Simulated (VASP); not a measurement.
# Y3Mg (I4/mmm) in VASP: a series of runs

Y3Mg is run at these levels: PBEsol; tasks: single point.

All numbers are computed with VASP 6.6.1; they aren't measurements. Logs are shortened: lines on timing, memory, paths and dates and some standing lists are left out, and cuts for length are marked.

**1. The cell of the first run**

The structure is tetragonal, space group I4/mmm (No. 139). The conventional cell has a = 5.129 Å, b = 5.129 Å, c = 9.986 Å, α = 90.00°, β = 90.00°, γ = 90.00°. Within 4.7 Å of Y (site symmetry 4/mmm) lie 8 Y at 3.58 Å and 4 Mg at 3.63 Å. Y (site symmetry -4m2) has 8 Y at 3.58 to 3.63 Å and 4 Mg at 3.58 Å within 4.7 Å. Within 4.7 Å of Mg (site symmetry 4/mmm) lie 12 Y at 3.58 to 3.63 Å.

**2. Single point, PBEsol (strained)**

Contents of INCAR:

```
ALGO = Fast
EDIFF = 1E-7
ENCUT = 520
GGA = PS
ISIF = 2
ISMEAR = 0
LASPH = T
LCHARG = F
LREAL = F
LWAVE = F
NBANDS = 26
NELM = 60
PREC = Accurate
SIGMA = 0.1
```

Contents of KPOINTS:

```
k-points
0
Gamma
  12 12 12
```

Contents of POSCAR:

```
Y3Mg
1.0
   -2.5643298149      2.5643298149      4.9930376311
    2.5643298149     -2.5643298149      4.9930376311
    2.5643298149      2.5643298149     -4.9930376311
Y Mg
3 1
Direct
    0.5000000000      0.5000000000      0.0000000000
    0.2500000000      0.7500000000      0.5000000000
    0.7500000000      0.2500000000      0.5000000000
    0.0000000000      0.0000000000      0.0000000000
```

Potentials or basis: VASP PAW PBE potentials, release 64 (Y_sv, Mg).

Launch:

```sh
$ cat potpaw_PBE.64/Y_sv/POTCAR potpaw_PBE.64/Mg/POTCAR > POTCAR
$ mpirun -np 1 vasp_std > vasp.out
```

OUTCAR:

```text
EDIFF = 1E-7
   ENCUT = 520
   GGA = PS
   ISIF = 2
   ISMEAR = 0
   LASPH = T
   LREAL = F
   NELM = 60
   PREC = Accurate

 ion  position               nearest neighbor table
   1  0.500  0.500  0.000-   2 3.58   3 3.58   2 3.58   3 3.58   2 3.58   3 3.58   2 3.58   3 3.58
                             4 3.63   4 3.63   4 3.63   4 3.63
   2  0.250  0.750  0.500-   4 3.58   1 3.58   1 3.58   4 3.58   1 3.58   4 3.58   4 3.58   1 3.58
                             3 3.63   3 3.63   3 3.63   3 3.63
   3  0.750  0.250  0.500-   1 3.58   4 3.58   1 3.58   4 3.58   1 3.58   4 3.58   1 3.58   4 3.58
                             2 3.63   2 3.63   2 3.63   2 3.63
   4  0.000  0.000  0.000-   3 3.58   2 3.58   2 3.58   3 3.58   2 3.58   3 3.58   3 3.58   2 3.58
                             1 3.63   1 3.63   1 3.63   1 3.63

  LATTYP: Found a body centered tetragonal cell.
 ALAT       =     5.1286596298
 C/A-ratio  =     1.9471121078

  Lattice vectors:

 A1 = (  -2.5643298149,   2.5643298149,   4.9930376311)
 A2 = (   2.5643298149,  -2.5643298149,   4.9930376311)
 A3 = (   2.5643298149,   2.5643298149,  -4.9930376311)

Analysis of symmetry for initial positions (statically):
=====================================================================
 Subroutine PRICEL returns:
 Original cell was already a primitive cell.

 Routine SETGRP: Setting up the symmetry group for a
 body centered tetragonal supercell.

 Subroutine GETGRP returns: Found 16 space group operations
 (whereof 16 operations were pure point group operations)
 out of a pool of 16 trial point group operations.

The static configuration has the point symmetry D_4h.

Analysis of symmetry for dynamics (positions and initial velocities):
=====================================================================
 Subroutine PRICEL returns:
 Original cell was already a primitive cell.

 Routine SETGRP: Setting up the symmetry group for a
 body centered tetragonal supercell.

 Subroutine GETGRP returns: Found 16 space group operations
 (whereof 16 operations were pure point group operations)
 out of a pool of 16 trial point group operations.

The dynamic configuration has the point symmetry D_4h.

 Subroutine INISYM returns: Found 16 space group operations
 (whereof 16 operations are pure point group operations),
 and found     1 'primitive' translations

----------------------------------------------------------------------------------------

                                     Primitive cell

  volume of cell :     131.3326

  direct lattice vectors                    reciprocal lattice vectors
    -2.564329815  2.564329815  4.993037631     0.000000000  0.194982719  0.100139442
     2.564329815 -2.564329815  4.993037631     0.194982719  0.000000000  0.100139442
     2.564329815  2.564329815 -4.993037631     0.194982719  0.194982719  0.000000000

  length of vectors
     6.171061463  6.171061463  6.171061463     0.219194362  0.219194362  0.275747206

  position of ions in fractional coordinates (direct lattice)
     0.500000000  0.500000000  0.000000000
     0.250000000  0.750000000  0.500000000
     0.750000000  0.250000000  0.500000000
     0.000000000  0.000000000  0.000000000

  ion indices of the primitive-cell ions
   primitive index   ion index
                 1           1
                 2           2
                 3           3
                 4           4

----------------------------------------------------------------------------------------

 KPOINTS: k-points

Automatic generation of k-mesh.
 Grid dimensions read from file:
 generate k-points for:   12   12   12

 Generating k-lattice:

  Cartesian coordinates                     Fractional coordinates (reciprocal lattice)
     0.000000000  0.016248560  0.008344953     0.083333333  0.000000000  0.000000000
     0.016248560  0.000000000  0.008344953     0.000000000  0.083333333  0.000000000
     0.016248560  0.016248560  0.000000000     0.000000000  0.000000000  0.083333333

  Length of vectors
     0.018266197  0.018266197  0.022978934

  Shift w.r.t. Gamma in fractional coordinates (k-lattice)
     0.000000000  0.000000000  0.000000000

 Subroutine IBZKPT returns following result:
 ===========================================

 Found    163 irreducible k-points:

 Following reciprocal coordinates:
            Coordinates               Weight
  0.000000  0.000000  0.000000      1.000000
  0.083333  0.000000 -0.000000      8.000000
  0.166667  0.000000 -0.000000      8.000000
  0.250000  0.000000 -0.000000      8.000000
  0.333333  0.000000 -0.000000      8.000000
  0.416667  0.000000 -0.000000      8.000000
[... 16 lines left out ...]
  0.500000  0.166667  0.000000     16.000000
 -0.416667  0.166667  0.000000     16.000000
 [... further k-points ...]
   k-points           NKPTS =    163   k-points in BZ     NKDIM =    163   number of bands    NBANDS=     26
   number of dos      NEDOS =    301   number of ions     NIONS =      4
   total plane-waves  NPLWV = 110592
   dimension x,y,z NGX =    48 NGY =   48 NGZ =   48
   dimension x,y,z NGXF=    96 NGYF=   96 NGZF=   96
   ions per type =               3   1
   NGX,Y,Z   is equivalent  to a cutoff of  12.93, 12.93, 12.93 a.u.
   NGXF,Y,Z  is equivalent  to a cutoff of  25.86, 25.86, 25.86 a.u.
 SYSTEM =  unknown system
   PREC   = accura    normal or accurate (medium, high low for compatibility)
   ISTART =      0    job   : 0-new  1-cont  2-samecut
   ICHARG =      2    charge: 1-file 2-atom 10-const
   ISPIN  =      1    spin polarized calculation?
   LNONCOLLINEAR =      F non collinear calculations
   LSORBIT =      F    spin-orbit coupling
   LASPH  =      T    aspherical Exc in radial PAW
   ENCUT  =  520.0 eV  38.22 Ry    6.18 a.u.  11.47 11.47 11.47*2*pi/ulx,y,z
   NELM   =     60;   NELMIN=  2; NELMDL= -5     # of ELM steps
   EDIFF  = 0.1E-06   stopping-criterion for ELM
   LREAL  =      F    real-space projection
   EDIFFG = 0.1E-05   stopping-criterion for IOM
   NSW    =      0    number of steps for IOM
   IBRION =     -1    ionic relax: 0-MD 1-quasi-New 2-CG
   NFREE  =      0    steps in history (QN), initial steepest desc. (CG)
   ISIF   =      2    stress and relaxation
   ISYM   =      2    0-nonsym 1-usesym 2-fastsym
   POTIM  = 0.5000    time-step for ionic-motion
   TEBEG  =    0.0;   TEEND  =   0.0 temperature during run
   PSTRESS=    0.0 pullay stress
   NELECT =      35.0000    total number of electrons
   NUPDOWN=      -1.0000    fix difference up-down
   EMIN   =  10.00;   EMAX   =-10.00  energy-range for DOS
   EFERMI =   0.00;   METHOD = LEGACY
   ISMEAR =     0;   SIGMA  =   0.10  broadening in eV -4-tet -1-fermi 0-gaus
   EFERMI_NEDOS =   21; number of points for ismear=-14 and -15
   IALGO  =     68    algorithm
   IMIX   =      4    mixing-type and parameters
     AMIX     =   0.40;   BMIX     =  1.00
     AMIX_MAG =   1.60;   BMIX_MAG =  1.00
  volume/ion in A,a.u.               =      32.83       221.57
  Fermi-wavevector in a.u.,A,eV,Ry     =   1.053513  1.990851 15.100971  1.109890
  Thomas-Fermi vector in A             =   2.188638
   LORBIT       =      0    0 simple, 1 ext, 2 COOP (PROOUT), +10 PAW based schemes
   GGA     = PS    functional components
   LHFCALC =     F    Hartree Fock is set to
   AEXX    =    0.0000 exact exchange contribution
   IVDW    =     0    specifies the selected vdW correction
   LEPSILON=     F    determine dielectric tensor
   LRPA    =     F    only Hartree local field effects (RPA)
 non-spin polarized calculation
 RMM-DIIS sequential band-by-band and
 Gauss-broadening in eV      SIGMA  =   0.10
  energy-cutoff  :      520.00
  volume of cell :      131.33
 maximum number of plane-waves:      3575
 NGX is ok and might be reduce to    48
   NGX = 23   NGY = 23   NGZ = 23

 number of electron      34.9999999 magnetization

 Free energy of the ion-electron system (eV)
  ---------------------------------------------------
  ext. energy  EPLUGINS =         0.00000000
  ---------------------------------------------------
  free energy    TOTEN  =       -21.83316072 eV

  energy without entropy =      -21.79456676  energy(sigma->0) =      -21.81386374

 E-fermi :   2.3937     XC(G=0):  -9.0502

 val. band max:        2.3922486246   @ k =  -0.1667  -0.4167   0.1667
 cond. band min:       2.3936992345   @ k =  -0.4167  -0.4167   0.1667
 fundamental gap:      0.0014506099
 Fermi energy:         2.3936665478

 k-point     1 :       0.0000    0.0000    0.0000
  band No.  band energies     occupation
      1     -40.4691      2.00000
      2     -40.4213      2.00000
      3     -40.3707      2.00000
      4     -20.6092      2.00000
      5     -20.5456      2.00000
      6     -20.5456      2.00000
[... 18 lines left out ...]
     25       5.1846      0.00000
     26       5.4989      0.00000

 k-point     2 :       0.0833    0.0000   -0.0000
  band No.  band energies     occupation
      1     -40.4681      2.00000
      2     -40.4219      2.00000
      3     -40.3711      2.00000
      4     -20.6095      2.00000
      5     -20.5433      2.00000
      6     -20.5404      2.00000
[... 18 lines left out ...]
     25       5.2347      0.00000
     26       5.5210      0.00000

 k-point     3 :       0.1667    0.0000   -0.0000
  band No.  band energies     occupation
      1     -40.4650      2.00000
      2     -40.4237      2.00000
      3     -40.3723      2.00000
      4     -20.6076      2.00000
      5     -20.5368      2.00000
      6     -20.5306      2.00000
[... 572 lines left out ...]
 k-point    23 :       0.5000    0.1667    0.0000
  band No.  band energies     occupation
      1     -40.4426      2.00000
      2     -40.4397      2.00000
      3     -40.3786      2.00000
      4     -20.6000      2.00000
      5     -20.5474      2.00000
      6     -20.5224      2.00000
[... 18 lines left out ...]
     25       5.1342      0.00000
     26       5.1918      0.00000

 k-point    24 :      -0.4167    0.1667    0.0000
  band No.  band energies     occupation
      1     -40.4478      2.00000
      2     -40.4357      2.00000
      3     -40.3774      2.00000
      4     -20.6128      2.00000
      5     -20.5359      2.00000
      6     -20.5193      2.00000
[... 18 lines left out ...]
     25       5.1399      0.00000
     26       5.3156      0.00000

 [... further k-points ...]

------------------------ aborting loop because EDIFF is reached ----------------------------------------

  FORCE on cell =-STRESS in cart. coord.  units (eV):
  Direction    XX          YY          ZZ          XY          YZ          ZX
  --------------------------------------------------------------------------------------
  -------------------------------------------------------------------------------------
  Total       -3.7232992     -3.7232992     -3.5333394      0.0000000      0.0000000     -0.0000000
  in kB      -45.4219654    -45.4219654    -43.1045722      0.0000000      0.0000000     -0.0000000
  external PRESSURE =     -44.6495010 kB  Pullay stress =       0.0000000 kB

 VOLUME and BASIS-vectors are now :
 -----------------------------------------------------------------------------
  energy-cutoff  :      520.00
  volume of cell :      131.33
      direct lattice vectors                 reciprocal lattice vectors
    -2.564329815  2.564329815  4.993037631     0.000000000  0.194982719  0.100139442
     2.564329815 -2.564329815  4.993037631     0.194982719  0.000000000  0.100139442
     2.564329815  2.564329815 -4.993037631     0.194982719  0.194982719  0.000000000

 POSITION                                       TOTAL-FORCE (eV/Angst)
 -----------------------------------------------------------------------------------
      0.00000      0.00000      4.99304        -0.000000      0.000000     -0.000000
      2.56433      0.00000      2.49652        -0.000000     -0.000000      0.000000
      0.00000      2.56433      2.49652         0.000000      0.000000     -0.000000
      0.00000      0.00000      0.00000        -0.000000      0.000000     -0.000000
 -----------------------------------------------------------------------------------
    total drift:                                0.000000     -0.000000      0.000000

  FREE ENERGIE OF THE ION-ELECTRON SYSTEM (eV)
  ---------------------------------------------------
  free  energy   TOTEN  =       -21.8331607222 eV

  energy  without entropy=      -21.7945667585  energy(sigma->0) =      -21.81386374
```

It took 25 min on 1 thread of Intel Xeon Platinum 8259CL at 2.50GHz (Skylake/Cascade Lake), shared host; peak memory 0.72 GiB.

Results:

* Free energy: -21.8332 eV
* Pressure: -4.5 GPa
* Band gap on the k mesh: zero (an odd number of electrons rules out a gap without spin polarisation)

Caveat: the cell differs from its parent crystal (strained); the cell stands under tension; the PAW data sets were made with another functional, which shifts forces and pressure a little.

**3. Single point, PBEsol (strained)**

Contents of INCAR:

```
PREC = Accurate ; ENCUT = 520
EDIFF = 1E-6 ; ISMEAR = 0
SIGMA = 0.1 ; LREAL = F
LASPH = T ; NELM = 100
ALGO = Normal ; ISIF = 2
LWAVE = F ; LCHARG = T
GGA = PS ; LELF = T
LVHAR = T ; NBANDS = 26
```

Contents of KPOINTS:

```
regular mesh
0
Gamma
  12 12 12
```

Contents of POSCAR:

```
Y3Mg
1.0
   -2.4924127991      2.4924127991      4.7775030774
    2.4924127991     -2.4924127991      4.7775030774
    2.4924127991      2.4924127991     -4.7775030774
Y Mg
3 1
Direct
    0.5000000000      0.5000000000      0.0000000000
    0.2500000000      0.7500000000      0.5000000000
    0.7500000000      0.2500000000      0.5000000000
    0.0000000000      0.0000000000      0.0000000000
```

Potentials or basis: VASP PAW PBE potentials, release 64 (Y_sv, Mg).

Launch:

```sh
$ cat potpaw_PBE.64/Y_sv/POTCAR potpaw_PBE.64/Mg/POTCAR > POTCAR
$ mpirun -np 1 vasp_std > vasp.out
```

It took 7.7 min on 1 thread of AMD EPYC 9R45 (Zen 5), shared host; peak memory 0.65 GiB.

The run converged. Its results:

- Free energy: -22.0723 eV
- Pressure: -1.4 GPa
- Band gap on the k mesh: zero (an odd number of electrons rules out a gap without spin polarisation)

Stress tensor (GPa, compression positive):
```
-1.56  0.00  0.00
 0.00 -1.56  0.00
 0.00  0.00 -1.21
```

Levels at points of the mesh, in eV from the Fermi level:
```
           k point  band 15  band 16  band 17  band 18  band 19  band 20
(0.00, 0.00, 0.00)    -1.07    -0.45    -0.25    -0.25     0.45     0.86
(0.50, 0.00, 0.00)    -1.07    -0.37    -0.22    -0.07     0.19     1.09
(0.50, 0.50, 0.00)    -1.48    -1.27    -0.10     0.08     0.57     0.78
(0.50, 0.50, 0.50)    -1.73    -0.97    -0.31    -0.31     0.12     1.37
```

Caveat: the cell differs from its parent crystal (strained); the PAW data sets were made with another functional, which shifts forces and pressure a little.
